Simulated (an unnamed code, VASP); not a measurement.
# Cross-check of TiAl between VASP and the unnamed code, part 2 of 2

Aim: how closely do two programs agree when they are given the same cell, functional and k mesh? The cell is taken from a series of runs on this material, whose earlier steps may have relaxed, scaled, displaced or heated it; both programs get it as it stands.

VASP 6.6.1 and the unnamed code.

So far: Set-up; VASP: zone-centre phonons, PBEsol.

## 3. The unnamed code: zone-centre phonons, PBEsol

Level of this step: the unnamed code beside VASP: Kohn-Sham DFT, plane waves, PBEsol (unnamed code).

The unnamed code runs on its PAW soft_1 files.

The same cell, functional, mesh and smearing now go to the unnamed code, which takes its cutoff from its data sets.

input.yaml

```yaml
crystal:
  lattice:
    - [3.1869188023, 0.0, 0.0]
    - [0.0, 3.1869188023, 0.0]
    - [0.0, 0.0, 3.1869188023]
  atoms:
    - { symbol: Ti, position: [0.5, 0.5, 0.5] }
    - { symbol: Al, position: [0.0, 0.0, 0.0] }
kpoints:
  mp_grid: { grid: [16, 16, 16] }
hamiltonian:
  xc: pbesol
  pseudopotentials: { kind: paw, paw: { folder: soft_1 }, xc_functional: pbe }
scf:
  occupations: { method: methfessel_paxton, width: 0.2 }
output:
  eigenvalues: true
phonons:
  method: dfpt
  qmesh: [4, 4, 4]
  temperatures: { t_max: 1000, t_step: 50 }
  qpath:
    path:
      - [[0.0, 0.0, 0.0], [0.0, 0.5, 0.0], [0.5, 0.5, 0.0], [0.0, 0.0, 0.0], [0.5, 0.5, 0.5], [0.0, 0.5, 0.0]]
      - [[0.5, 0.5, 0.5], [0.5, 0.5, 0.0]]
    npoints: 10
```

On the command line:

```sh
$ dft run input.yaml --threads 4 --pin off --max-ram 10240MiB --backend cpu --events-out ev --progress --plain --runs-dir out
```

Numbers of over 12 decimals in the logs are rounded to 6 here.

What it wrote:

```text
Engine: dft, aarch64-unknown-linux-gnu
Pseudopotentials: kind: paw
Pseudopotential: Ti, paw, valence charge 12, recommended cutoff 420 eV (normal), soft_1/Ti.paw
Pseudopotential: Al, paw, valence charge 3, recommended cutoff 420 eV (normal), soft_1/Al.paw
Functional definition: PBEsol
  exchange = pbesol_x
  correlation = pbesol_c
Crystal: 2 atoms, lattice volume = 32.368 Å³
Basis set: ecut = 420 eV, 619 PW (Γ), exchange–correlation on 48×48×48 points (8 copies of the dense FFT grid, shifted against one another)
Bands: 12, of which v1, the nominal top of the filled ones, is band 8 counted from 1 (7 counted from 0)
Symmetry: 48 space group operations
k-points: 165 of 4096
Non-local potential: Ti, projectors of the file, l = 0: 3, l = 1: 2, l = 2: 3, l = 3: 1
Non-local potential: Al, projectors of the file, l = 0: 2, l = 1: 2, l = 2: 1
PAW form: soft (Blöchl's): semilocal exchange-correlation on the pseudo side does not see the compensation charge
PAW frozen core: Ti, regenerated for the run's functional, and the local potential with it (the file was generated under x = pbe(κ = 0.804, μ = 0.219515), c = pbe(β = 0.066725))
PAW frozen core: Al, regenerated for the run's functional, and the local potential with it (the file was generated under x = pbe(κ = 0.804, μ = 0.219515), c = pbe(β = 0.066725))
PAW one-centre angular grid: Ti, 590 points (default); XC on 64 Gauss nodes
PAW one-centre angular grid: Al, 110 points (default); XC on 64 Gauss nodes
Initial density: superposition of atomic densities (chi_scale 0.1, normalization cell, long waves kept (reshape's long-wave potential 0.00 eV rms))
Initial wavefunctions: pseudopotential atomic-orbital guess
Functional: x = pbesol(κ = 0.804, μ = 0.123457), c = pbesol(β = 0.046)
SCF iter   1: F=—  HF=-2999.203700 eV  |F-HF|=—  |Δ(HF+E_count)|=         —  Δρ=4.44e-2  dr2=6.05e-1  ethr=3.10e-3  ⟨swp⟩=4.9  Hψ=9971  notcnv=0
preconditioner: auto → none  [metal: Δε(μ)=0.020 eV  Ē_g=5.544 eV  σ=0.200 eV  W_gap=0.08  n_scr=6 (ndim 8)  ℏωp=17.3 eV  f_vac=0.000  D(μ)=2.32/eV (n_scr^D=26)  sad-step TF]
SCF iter   2: F=—  HF=-2999.062186 eV  |F-HF|=—  |Δ(HF+E_count)|=   1.42e-1  S|Δr|=    0.00e0  Δρ=2.53e-2  dr2=2.06e-1  ethr=3.10e-3  ⟨swp⟩=2.0  Hψ=3898  notcnv=0  defer=10
SCF iter   3: F=—  HF=-2998.978736 eV  |F-HF|=—  |Δ(HF+E_count)|=   8.34e-2  S|Δr|=    0.00e0  Δρ=1.26e-3  dr2=4.46e-4  ethr=1.37e-3  ⟨swp⟩=2.6  Hψ=3503  notcnv=0  defer=11
SCF iter   4: F=—  HF=-2998.978666 eV  |F-HF|=—  |Δ(HF+E_count)|=   7.03e-5  S|Δr|=    0.00e0  Δρ=1.19e-4  dr2=1.67e-6  ethr=2.97e-6  ⟨swp⟩=2.3  Hψ=2777  notcnv=0  defer=11
SCF iter   5: F=—  HF=-2998.978672 eV  |F-HF|=—  |Δ(HF+E_count)|=   5.56e-6  S|Δr|=    0.00e0  Δρ=3.90e-5  dr2=3.21e-7  ethr=1.11e-8  ⟨swp⟩=2.0  Hψ=3240  notcnv=0  defer=12
SCF iter   6: F=—  HF=-2998.978672 eV  |F-HF|=—  |Δ(HF+E_count)|=   6.55e-8  S|Δr|=    0.00e0  Δρ=4.35e-6  dr2=5.29e-9  ethr=2.14e-9  ⟨swp⟩=2.0  Hψ=3057  notcnv=0  defer=12
SCF iter   7: F=-2998.978672 eV  HF=-2998.978672 eV  |F-HF|=3.64e-12  |Δ(HF+E_count)|=   1.71e-9  S|Δr|=    0.00e0  Δρ=2.07e-7  dr2=7.57e-12  ethr=1.00e-12  ⟨swp⟩=3.7  Hψ=8851  notcnv=0
the search or the solves at the SCF's close seem to have found levels that the self-consistency loop had missed (the run counts 5). By its estimate they hold under 1e-12 electrons; where the run keeps them, the occupations were computed again with them
SCF 1 converged in 7 iterations: F = -2998.978672 eV  dr2 = 7.57e-12
  greatest PAW one-centre occupation: 0.998 electrons in one spin orbital (limit 2), on the Ti atom at site 0 (counted from 0), in its partial waves of l = 0
phonons: the bands overlap, so this run is a metal and interpolates without the dipole-dipole term. If the crystal is really an insulator or semiconductor, its LO-TO splitting is missing
NSCF: frozen V_eff on 165 k-points
NSCF: frozen V_eff on 405 k-points
DFPT response loops at q = (0, 0, 0) (fractional): preconditioner auto → Kerker (q_TF=auto, 2.400 Å⁻¹) (partly filled bands, converged f_vac=0.000); β = 1.00, the filter's whole step (`scf.mixing.beta` (0.50) is not read by the response loops under this deck's `scf.mixing.preconditioner`; to damp them name `kerker` or `kerker_dos`, under which they read `scf.mixing.beta`, and type it under 1.00, their step now; both keys bind the ground state too); Broyden in place of MSR1
NSCF: frozen V_eff on 2592 k-points
DFPT response loops at q = (0, 0, 0.25) (fractional): mixed as the last ones told, above
NSCF: frozen V_eff on 1458 k-points
DFPT response loops at q = (0, 0, -0.5) (fractional): mixed as the last ones told, above
NSCF: frozen V_eff on 4608 k-points
DFPT response loops at q = (0, 0.25, 0.25) (fractional): mixed as the last ones told, above
NSCF: frozen V_eff on 2592 k-points
DFPT response loops at q = (0, 0.25, -0.5) (fractional): mixed as the last ones told, above
NSCF: frozen V_eff on 1458 k-points
DFPT response loops at q = (0, -0.5, -0.5) (fractional): mixed as the last ones told, above
NSCF: frozen V_eff on 4352 k-points
DFPT response loops at q = (0.25, 0.25, 0.25) (fractional): mixed as the last ones told, above
NSCF: frozen V_eff on 4608 k-points
DFPT response loops at q = (0.25, 0.25, -0.5) (fractional): mixed as the last ones told, above
NSCF: frozen V_eff on 2592 k-points
DFPT response loops at q = (0.25, -0.5, -0.5) (fractional): mixed as the last ones told, above
NSCF: frozen V_eff on 810 k-points
DFPT response loops at q = (-0.5, -0.5, -0.5) (fractional): mixed as the last ones told, above
SCF converged after 7 iterations
Stability not checked: this state was not tested for a lower state beside it, because cold or Methfessel-Paxton smearing, or corrected tetrahedra, fill the levels in a way that the test cannot read (fill_not_monotonic; see scf.lower_state_search)
Free energy (F): -2998.978672 eV
Harris-Foulkes:  -2998.978672 eV  (|F-HF|=3.64e-12)
Internal energy: -2998.975670 eV  (E = F + TS)
E sigma→0 (E₀):  -2998.977921 eV
Entropy (-TS):   -0.003002 eV (-1.501 meV/atom)
Fermi energy:    11.202047 eV
--- Per-component energies (eV) ---
  E_band       = -164.949134
  E_kinetic    = 303.838914
  E_local      = -1085.163690  (includes V_loc(G=0)·N_el)
  E_nonlocal   = 72.912224
  E_hartree    = 447.518127
  E_xc         = -152.827245
  E_vxc        = -174.542061  (∫ρ·V_xc dr)
  E_paw        = -1474.244093  (= ΣΔE_a)
  E_vpaw       = -177.030620  (= ΣTr[D̂ρ^β])
  E_aug_tail   = -0.000074  (compensation charges beyond the density's cutoff)
  E_ewald      = -1111.168356
  E_core_change = 0.158524  (= ΣΔE_core)
  E_smearing   = -0.003002  (= −TS)
  E_closure    = -0.000000  (closes the sum)
  Σ components = -2998.978672   (vs F -2998.978672, Δ=0.00e0)
--- Band table (eV; the first three rows and the last of 165) ---
  k-point 0: bands = [... 4 lower, 1.9790, 9.7807, 9.7807, 12.9769, 12.9769, 12.9769, 15.5773, 15.5773]
  k-point 1: bands = [... 4 lower, 2.0411, 9.7499, 9.8086, 12.8661, 12.8661, 12.9844, 15.3050, 15.7333]
  k-point 2: bands = [... 4 lower, 2.2258, 9.6288, 9.8900, 12.5982, 12.5982, 13.0059, 14.7314, 16.1384]
  k-point 164: bands = [... 4 lower, 8.1290, 8.1290, 8.1290, 11.8100, 13.9976, 13.9976, 14.0803, 14.0803]
--- Phonons (Γ-DFPT): 2 representative perturbations + reference (Σ response iterations 6) ---
  ASR residual: 1.100e-4 → 0.000e0 eV/Å²; symmetrization residual: 2.135e-6 eV/Å²
  ASR residual per site (eV/Å²): 1.10e-4 1.37e-5
  Γ frequencies (cm⁻¹): 0.00 0.00 0.00 307.96 307.96 307.96
--- Phonons (arbitrary-q DFPT): 10 irreducible q on the 4×4×4 mesh ---
  q = [0.0000, 0.0000, 0.0000] (star 1, of the zone-centre solve; hermiticity 7.10e-7, symmetrization 1.23e-13): -0.00 -0.00 -0.00 307.96 307.96 307.96
  q = [0.0000, 0.0000, 0.2500] (star 6, 4 solved perturbations in 4032 linear systems a pass and spin channel, the states on 1296 of 4096 k-point pairs; hermiticity 5.27e-7, symmetrization 1.32e-12): 106.64 106.64 118.89 290.33 291.68 291.68
  q = [0.0000, 0.0000, -0.5000] (star 3, 4 solved perturbations in 2268 linear systems a pass and spin channel, the states on 729 of 4096 k-point pairs; hermiticity 6.06e-14, symmetrization 3.93e-13): 197.44 197.44 198.75 246.43 252.46 252.46
  q = [0.0000, 0.2500, 0.2500] (star 12, 4 solved perturbations in 7056 linear systems a pass and spin channel, the states on 2304 of 4096 k-point pairs; hermiticity 4.90e-7, symmetrization 1.84e-13): -75.65 144.47 204.79 255.47 285.34 324.45
  q = [0.0000, 0.2500, -0.5000] (star 12, 6 solved perturbations on 1296 of 4096 k-point pairs; hermiticity 1.41e-7, symmetrization 9.04e-15): 61.40 96.54 204.25 260.19 306.08 309.36
  q = [0.0000, -0.5000, -0.5000] (star 3, 4 solved perturbations in 2268 linear systems a pass and spin channel, the states on 729 of 4096 k-point pairs; hermiticity 4.34e-7, symmetrization 1.50e-13): -124.58 -124.58 210.37 272.08 325.51 325.51
  q = [0.2500, 0.2500, 0.2500] (star 8, 2 solved perturbations on 2176 of 4096 k-point pairs; hermiticity 4.06e-7, symmetrization 4.14e-13): 96.67 96.67 179.58 285.73 300.68 300.68
  q = [0.2500, 0.2500, -0.5000] (star 12, 4 solved perturbations in 7056 linear systems a pass and spin channel, the states on 2304 of 4096 k-point pairs; hermiticity 5.47e-7, symmetrization 2.72e-13): 102.85 105.43 201.22 250.98 304.33 314.93
  q = [0.2500, -0.5000, -0.5000] (star 6, 4 solved perturbations in 4032 linear systems a pass and spin channel, the states on 1296 of 4096 k-point pairs; hermiticity 1.97e-7, symmetrization 3.66e-13): 49.49 49.49 213.06 248.20 298.48 298.48
  q = [-0.5000, -0.5000, -0.5000] (star 1, 2 solved perturbations on 405 of 4096 k-point pairs; hermiticity 1.85e-13, symmetrization 7.85e-13): 180.58 180.58 180.58 224.92 224.92 224.92
  sum rule: each row above includes the acoustic sum rule's correction from the zone centre's row sums; it moved no ω² by more than (0.79 cm⁻¹)²
  mesh force constants: q→R imaginary residual 4.28e-18; ASR residual 1.100e-4 → 0.000e0 eV/Å²; symmetrization residual 7.994e-15 eV/Å²
  interpolated dispersion: 62 rows × 6 modes
  density of states and harmonic sums: on the 20×20×20 q-mesh, interpolated from the force constants of a 4×4×4 supercell (no non-analytic term)
  largest difference from the sums on the solved wave vectors: F 2.44e-2 eV, S 3.80e-5 and C_V 1.36e-5 eV/K
  zero-point energy: 0.075465 eV/cell   skipped modes (ω ≤ 0): 143, of them read as no rigid motion or as one in doubt: 140 (4.858e-1 modes/cell left out, lowest -124.58 cm⁻¹)   left out of the sums: 8.10e-2 of the cell's modes: C_V's classical limit lies that fraction below 3 k_B per atom; for a crystal, a wire or a layer, F and S can be off by more, and a phonons.interpolated_qmesh denser along its periods is the remedy for the sampling
```

Run time: 5.5 min. Hardware: 4 threads of Arm Neoverse V1, shared host; peak memory 2.3 GiB.

The column dr2 measures how far the density is from self-consistency, as an energy; F and HF (Harris–Foulkes) agree once it is small.

## 4. Comparison

Known differences besides the potentials themselves: VASP's run holds the zone centre alone; the cutoff is 420 eV in the unnamed code and 500 eV in VASP; the unnamed code makes its cores anew for this functional, VASP keeps those of its PBE data sets. Total energies have different zeros and are not compared.

Compared:

```tsv
quantity	unnamed code	VASP	difference
optical mode 1 to 3 (cm⁻¹)	308.0	308.6	-0.21 %
```

Modes are paired by rising frequency, not by their patterns, so a pair may set unlike modes beside each other; they are those without the splitting of longitudinal modes.

## 5. Outcome

```json
{
  "r.m.s. difference of the optical zone-centre modes, each program's sorted by frequency (zone-centre phonons, PBEsol)": "0.64 cm⁻¹"
}
```

**Reading.** The r.m.s. difference of the optical zone-centre modes, each program's sorted by frequency is 0.64 cm⁻¹ (zone-centre phonons, PBEsol). How closely two codes agree says nothing of how well the functional describes the real material.

[Lines on the potential files, build, host, timing and source positions are cut from VASP's logs without a mark.]

[Logs are printed without paths, hosts, clocks, repeated set-up lines and the standing remarks that a program may print on its own settings, such as how far it seeks lower states.]

[Hosts, paths, dates, database ids (printed as entryN), source tags and the programs' standing remarks are cut or masked in the printed files.]

[VASP runs that did not converge can be left out without a line of their own.]
